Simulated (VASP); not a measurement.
# SrMg2 (P6_3/mmc) in VASP: a series of runs

The runs below take SrMg2 through single point, relaxation of cell and atoms, with PBEsol.

Everything below comes from runs of VASP 6.6.1. Logs are shortened: lines on timing, memory, paths and dates and some standing lists are left out, and cuts for length are marked.

## Step 1: The cell of the first run

Symmetry: P6_3/mmc, No. 194, hexagonal system. Conventional cell: a = 3.617 Å, b = 3.617 Å, c = 16.843 Å, α = 90.00°, β = 90.00°, γ = 120.00°. Within 4.7 Å of Sr (site symmetry -6m2) lie 6 Mg at 3.62 Å and 6 Sr at 3.62 Å. Mg (site symmetry 3m) has 9 Mg at 3.27 to 3.62 Å and 3 Sr at 3.62 Å within 4.3 Å.

## Step 2: Single point, PBEsol

INCAR

```
SYSTEM = SrMg2
PREC = Accurate ; ENCUT = 520
EDIFF = 1E-6 ; ISMEAR = -1
SIGMA = 0.05 ; LREAL = .False.
LASPH = .True. ; NELM = 80
ALGO = Normal ; ISIF = 2
LWAVE = .False. ; LCHARG = .True.
GGA = PS ; LELF = .True.
LVHAR = .True. ; NBANDS = 23
```

KPOINTS

```
Automatic mesh
0
Gamma
  7 7 2
  0 0 0
```

POSCAR

```
SrMg2
1.0
    3.6168637240      0.0000000000      0.0000000000
   -1.8084318620      3.1322958670      0.0000000000
    0.0000000000      0.0000000000     16.8429128267
Sr Mg
2 4
Direct
    0.3333333333      0.6666666667      0.2500000000
    0.6666666667      0.3333333333      0.7500000000
    0.6666666667      0.3333333333      0.4252126290
    0.6666666667      0.3333333333      0.0747873710
    0.3333333333      0.6666666667      0.9252126290
    0.3333333333      0.6666666667      0.5747873710
```

Potentials or basis: VASP PAW PBE potentials, release 64 (Sr_sv, Mg).

The run is started by

```console
> cat potpaw_PBE.64/Sr_sv/POTCAR potpaw_PBE.64/Mg/POTCAR > POTCAR
> mpirun -np 1 vasp_std > vasp.out
```

OUTCAR:

```text
SYSTEM = SrMg2
   PREC = Accurate
   ENCUT = 520
   EDIFF = 1E-6
   ISMEAR = -1
   LREAL = .False.
   LASPH = .True.
   NELM = 80
   ISIF = 2
   GGA = PS

 ion  position               nearest neighbor table
   1  0.333  0.667  0.250-   3 3.62   4 3.62   3 3.62   4 3.62   3 3.62   4 3.62
   2  0.667  0.333  0.750-   5 3.62   6 3.62   5 3.62   6 3.62   5 3.62   6 3.62
   3  0.667  0.333  0.425-   6 3.27   6 3.27   6 3.27   1 3.62   1 3.62   1 3.62
   4  0.667  0.333  0.075-   5 3.27   5 3.27   5 3.27   1 3.62   1 3.62   1 3.62
   5  0.333  0.667  0.925-   4 3.27   4 3.27   4 3.27   2 3.62   2 3.62   2 3.62
   6  0.333  0.667  0.575-   3 3.27   3 3.27   3 3.27   2 3.62   2 3.62   2 3.62

  LATTYP: Found a hexagonal cell.
 ALAT       =     3.6168637240
 C/A-ratio  =     4.6567728596

  Lattice vectors:

 A1 = (   3.6168637240,   0.0000000000,   0.0000000000)
 A2 = (  -1.8084318620,   3.1322958670,   0.0000000000)
 A3 = (   0.0000000000,   0.0000000000,  16.8429128267)

Analysis of symmetry for initial positions (statically):
=====================================================================
 Subroutine PRICEL returns:
 Original cell was already a primitive cell.

 Routine SETGRP: Setting up the symmetry group for a
 hexagonal supercell.

 Subroutine GETGRP returns: Found 24 space group operations
 (whereof 12 operations were pure point group operations)
 out of a pool of 24 trial point group operations.

The static configuration has the point symmetry D_3d.
 The point group associated with its full space group is D_6h.

Analysis of symmetry for dynamics (positions and initial velocities):
=====================================================================
 Subroutine PRICEL returns:
 Original cell was already a primitive cell.

 Routine SETGRP: Setting up the symmetry group for a
 hexagonal supercell.

 Subroutine GETGRP returns: Found 24 space group operations
 (whereof 12 operations were pure point group operations)
 out of a pool of 24 trial point group operations.

The dynamic configuration has the point symmetry D_3d.
 The point group associated with its full space group is D_6h.

 Subroutine INISYM returns: Found 24 space group operations
 (whereof 12 operations are pure point group operations),
 and found     1 'primitive' translations

----------------------------------------------------------------------------------------

                                     Primitive cell

  volume of cell :     190.8148

  direct lattice vectors                    reciprocal lattice vectors
     3.616863724  0.000000000  0.000000000     0.276482631  0.159627322  0.000000000
    -1.808431862  3.132295867  0.000000000     0.000000000  0.319254643  0.000000000
     0.000000000  0.000000000 16.842912827     0.000000000  0.000000000  0.059372153

  length of vectors
     3.616863724  3.616863724 16.842912827     0.319254643  0.319254643  0.059372153

  position of ions in fractional coordinates (direct lattice)
     0.333333333  0.666666667  0.250000000
     0.666666667  0.333333333  0.750000000
     0.666666667  0.333333333  0.425212629
     0.666666667  0.333333333  0.074787371
     0.333333333  0.666666667  0.925212629
     0.333333333  0.666666667  0.574787371

  ion indices of the primitive-cell ions
   primitive index   ion index
                 1           1
                 2           2
                 3           3
                 4           4
                 5           5
                 6           6

----------------------------------------------------------------------------------------

 KPOINTS: Automatic mesh

Automatic generation of k-mesh.
 Grid dimensions read from file:
 generate k-points for:    7    7    2

 Generating k-lattice:

  Cartesian coordinates                     Fractional coordinates (reciprocal lattice)
     0.039497519  0.022803903  0.000000000     0.142857143 -0.000000000  0.000000000
     0.000000000  0.045607806  0.000000000     0.000000000  0.142857143  0.000000000
     0.000000000  0.000000000  0.029686077     0.000000000  0.000000000  0.500000000

  Length of vectors
     0.045607806  0.045607806  0.029686077

  Shift w.r.t. Gamma in fractional coordinates (k-lattice)
     0.000000000  0.000000000  0.000000000

 Subroutine IBZKPT returns following result:
 ===========================================

 Found     16 irreducible k-points:

 Following reciprocal coordinates:
            Coordinates               Weight
  0.000000  0.000000  0.000000      1.000000
  0.142857  0.000000  0.000000      6.000000
  0.285714  0.000000  0.000000      6.000000
  0.428571 -0.000000  0.000000      6.000000
  0.142857  0.142857  0.000000      6.000000
  0.285714  0.142857  0.000000     12.000000
[... 8 lines left out ...]
  0.428571  0.142857  0.500000      6.000000
  0.285714  0.285714  0.500000      6.000000
   k-points           NKPTS =     16   k-points in BZ     NKDIM =     16   number of bands    NBANDS=     23
   number of dos      NEDOS =    301   number of ions     NIONS =      6
   total plane-waves  NPLWV =  98784
   dimension x,y,z NGX =    28 NGY =   28 NGZ =  126
   dimension x,y,z NGXF=    56 NGYF=   56 NGZF=  252
   ions per type =               2   4
   NGX,Y,Z   is equivalent  to a cutoff of  12.87, 12.87, 12.44 a.u.
   NGXF,Y,Z  is equivalent  to a cutoff of  25.74, 25.74, 24.87 a.u.
 SYSTEM =  SrMg2
   PREC   = accura    normal or accurate (medium, high low for compatibility)
   ISTART =      0    job   : 0-new  1-cont  2-samecut
   ICHARG =      2    charge: 1-file 2-atom 10-const
   ISPIN  =      1    spin polarized calculation?
   LNONCOLLINEAR =      F non collinear calculations
   LSORBIT =      F    spin-orbit coupling
   LASPH  =      T    aspherical Exc in radial PAW
   ENCUT  =  520.0 eV  38.22 Ry    6.18 a.u.   6.72  6.72 31.32*2*pi/ulx,y,z
   NELM   =     80;   NELMIN=  2; NELMDL= -5     # of ELM steps
   EDIFF  = 0.1E-05   stopping-criterion for ELM
   LREAL  =      F    real-space projection
   EDIFFG = 0.1E-04   stopping-criterion for IOM
   NSW    =      0    number of steps for IOM
   IBRION =     -1    ionic relax: 0-MD 1-quasi-New 2-CG
   NFREE  =      0    steps in history (QN), initial steepest desc. (CG)
   ISIF   =      2    stress and relaxation
   ISYM   =      2    0-nonsym 1-usesym 2-fastsym
   POTIM  = 0.5000    time-step for ionic-motion
   TEBEG  =    0.0;   TEEND  =   0.0 temperature during run
   PSTRESS=    0.0 pullay stress
   NELECT =      28.0000    total number of electrons
   NUPDOWN=      -1.0000    fix difference up-down
   EMIN   =  10.00;   EMAX   =-10.00  energy-range for DOS
   EFERMI =   0.00;   METHOD = LEGACY
   ISMEAR =    -1;   SIGMA  =   0.05  broadening in eV -4-tet -1-fermi 0-gaus
   EFERMI_NEDOS =   21; number of points for ismear=-14 and -15
   IALGO  =     38    algorithm
   IMIX   =      4    mixing-type and parameters
     AMIX     =   0.40;   BMIX     =  1.00
     AMIX_MAG =   1.60;   BMIX_MAG =  1.00
  volume/ion in A,a.u.               =      31.80       214.61
  Fermi-wavevector in a.u.,A,eV,Ry     =   0.863489  1.631758 10.144684  0.745613
  Thomas-Fermi vector in A             =   1.981446
   LORBIT       =      0    0 simple, 1 ext, 2 COOP (PROOUT), +10 PAW based schemes
   GGA     = PS    functional components
   LHFCALC =     F    Hartree Fock is set to
   AEXX    =    0.0000 exact exchange contribution
   IVDW    =     0    specifies the selected vdW correction
   LEPSILON=     F    determine dielectric tensor
   LRPA    =     F    only Hartree local field effects (RPA)
 non-spin polarized calculation
  energy-cutoff  :      520.00
  volume of cell :      190.81
 maximum number of plane-waves:      5163
 NGX is ok and might be reduce to    28
   NGX = 13   NGY = 13   NGZ = 63

 number of electron      28.0000000 magnetization

 Free energy of the ion-electron system (eV)
  ---------------------------------------------------
  ext. energy  EPLUGINS =         0.00000000
  ---------------------------------------------------
  free energy    TOTEN  =        -9.55164894 eV

  energy without entropy =       -9.49440049  energy(sigma->0) =       -9.52302472

 E-fermi :   2.0223     XC(G=0):  -8.1768

 val. band max:        2.0166525065   @ k =   0.4286   0.1429   0.5000
 cond. band min:       2.0237884126   @ k =   0.2857   0.2857   0.0000
 fundamental gap:      0.0071359061
 Fermi energy:         2.0222898044

 k-point     1 :       0.0000    0.0000    0.0000
  band No.  band energies     occupation
      1     -33.7400      2.00000
      2     -33.7400      2.00000
      3     -15.7855      2.00000
      4     -15.7854      2.00000
      5     -15.4720      2.00000
      6     -15.4720      2.00000
[... 15 lines left out ...]
     22       5.9000      0.00000
     23       7.4197      0.00000

 k-point     2 :       0.1429    0.0000    0.0000
  band No.  band energies     occupation
      1     -33.7246      2.00000
      2     -33.7246      2.00000
      3     -15.7609      2.00000
      4     -15.7609      2.00000
      5     -15.6216      2.00000
      6     -15.6216      2.00000
[... 15 lines left out ...]
     22       6.1054      0.00000
     23       6.5832      0.00000

 k-point     3 :       0.2857    0.0000    0.0000
  band No.  band energies     occupation
      1     -33.6899      2.00000
      2     -33.6899      2.00000
      3     -15.9410      2.00000
      4     -15.9410      2.00000
      5     -15.7051      2.00000
      6     -15.7051      2.00000
[... 15 lines left out ...]
     22       5.5333      0.00000
     23       6.3794      0.00000

 k-point     4 :       0.4286   -0.0000    0.0000
  band No.  band energies     occupation
      1     -33.6617      2.00000
      2     -33.6617      2.00000
      3     -16.1825      2.00000
      4     -16.1825      2.00000
      5     -15.6597      2.00000
      6     -15.6597      2.00000
[... 15 lines left out ...]
     22       4.6429      0.00000
     23       5.9716      0.00000

 k-point     5 :       0.1429    0.1429    0.0000
  band No.  band energies     occupation
      1     -33.6996      2.00000
      2     -33.6996      2.00000
      3     -15.8336      2.00000
      4     -15.8336      2.00000
      5     -15.7207      2.00000
      6     -15.7207      2.00000
[... 15 lines left out ...]
     22       5.9255      0.00000
     23       6.0598      0.00000

 k-point     6 :       0.2857    0.1429    0.0000
  band No.  band energies     occupation
      1     -33.6680      2.00000
      2     -33.6680      2.00000
      3     -16.0706      2.00000
      4     -16.0706      2.00000
      5     -15.6866      2.00000
      6     -15.6866      2.00000
[... 15 lines left out ...]
     22       4.5431      0.00000
     23       5.0380      0.00000

 k-point     7 :       0.4286    0.1429    0.0000
  band No.  band energies     occupation
      1     -33.6539      2.00000
      2     -33.6539      2.00000
      3     -16.1713      2.00000
      4     -16.1713      2.00000
      5     -15.7350      2.00000
      6     -15.7350      2.00000
[... 145 lines left out ...]
     22       4.6680      0.00000
     23       6.0366      0.00000

 k-point    13 :       0.1429    0.1429    0.5000
  band No.  band energies     occupation
      1     -33.6996      2.00000
      2     -33.6996      2.00000
      3     -15.8336      2.00000
      4     -15.8336      2.00000
      5     -15.7207      2.00000
      6     -15.7207      2.00000
[... 15 lines left out ...]
     22       5.6330      0.00000
     23       6.1081      0.00000

 k-point    14 :       0.2857    0.1429    0.5000
  band No.  band energies     occupation
      1     -33.6680      2.00000
      2     -33.6680      2.00000
      3     -16.0706      2.00000
      4     -16.0706      2.00000
      5     -15.6866      2.00000
      6     -15.6866      2.00000
[... 15 lines left out ...]
     22       4.6524      0.00000
     23       4.9523      0.00000

 k-point    15 :       0.4286    0.1429    0.5000
  band No.  band energies     occupation
      1     -33.6539      2.00000
      2     -33.6539      2.00000
      3     -16.1713      2.00000
      4     -16.1713      2.00000
      5     -15.7350      2.00000
      6     -15.7350      2.00000
[... 15 lines left out ...]
     22       4.1314      0.00000
     23       4.9294      0.00000

 k-point    16 :       0.2857    0.2857    0.5000
  band No.  band energies     occupation
      1     -33.6504      2.00000
      2     -33.6504      2.00000
      3     -16.0727      2.00000
      4     -16.0727      2.00000
      5     -15.8800      2.00000
      6     -15.8800      2.00000
[... 15 lines left out ...]
     22       3.8329      0.00000
     23       4.6898      0.00000

------------------------ aborting loop because EDIFF is reached ----------------------------------------

  FORCE on cell =-STRESS in cart. coord.  units (eV):
  Direction    XX          YY          ZZ          XY          YZ          ZX
  --------------------------------------------------------------------------------------
  -------------------------------------------------------------------------------------
  Total       -0.0149512     -0.0149512      0.0065791     -0.0000000      0.0000000     -0.0000000
  in kB       -0.1255374     -0.1255374      0.0552415     -0.0000000      0.0000000     -0.0000000
  external PRESSURE =      -0.0652778 kB  Pullay stress =       0.0000000 kB

 VOLUME and BASIS-vectors are now :
 -----------------------------------------------------------------------------
  energy-cutoff  :      520.00
  volume of cell :      190.81
      direct lattice vectors                 reciprocal lattice vectors
     3.616863724  0.000000000  0.000000000     0.276482631  0.159627322  0.000000000
    -1.808431862  3.132295867  0.000000000     0.000000000  0.319254643  0.000000000
     0.000000000  0.000000000 16.842912827     0.000000000  0.000000000  0.059372153

 POSITION                                       TOTAL-FORCE (eV/Angst)
 -----------------------------------------------------------------------------------
     -0.00000      2.08820      4.21073        -0.000000      0.000000      0.000000
      1.80843      1.04410     12.63218         0.000000     -0.000000      0.000000
      1.80843      1.04410      7.16182        -0.000000      0.000000      0.007432
      1.80843      1.04410      1.25964        -0.000000      0.000000     -0.007432
     -0.00000      2.08820     15.58328         0.000000     -0.000000      0.007432
     -0.00000      2.08820      9.68109         0.000000     -0.000000     -0.007432
 -----------------------------------------------------------------------------------
    total drift:                               -0.000000      0.000000     -0.000000

  FREE ENERGIE OF THE ION-ELECTRON SYSTEM (eV)
  ---------------------------------------------------
  free  energy   TOTEN  =        -9.5516489441 eV

  energy  without entropy=       -9.4944004878  energy(sigma->0) =       -9.52302472
```

It took 64 s on 1 thread of Intel Xeon Platinum 8259CL at 2.50GHz (Skylake/Cascade Lake), shared host; peak memory 0.33 GiB.

Results:

| Quantity | Value |
| --- | --- |
| Free energy | -9.5516 eV |
| Pressure | 0.0 GPa |
| Largest force | 0.007 eV/Å |
| Band gap on the k mesh | zero (bands 14 and 15 overlap by 0.49 eV) |

Forces in eV/Å, atoms in the order of the input:
```
Sr   0.000  0.000  0.000
Sr   0.000  0.000  0.000
Mg   0.000  0.000  0.007
Mg   0.000  0.000 -0.007
Mg   0.000  0.000  0.007
Mg   0.000  0.000 -0.007
```

Caveat: the PAW data sets were made with another functional, which shifts forces and pressure a little.

[end of part 1 of 2]
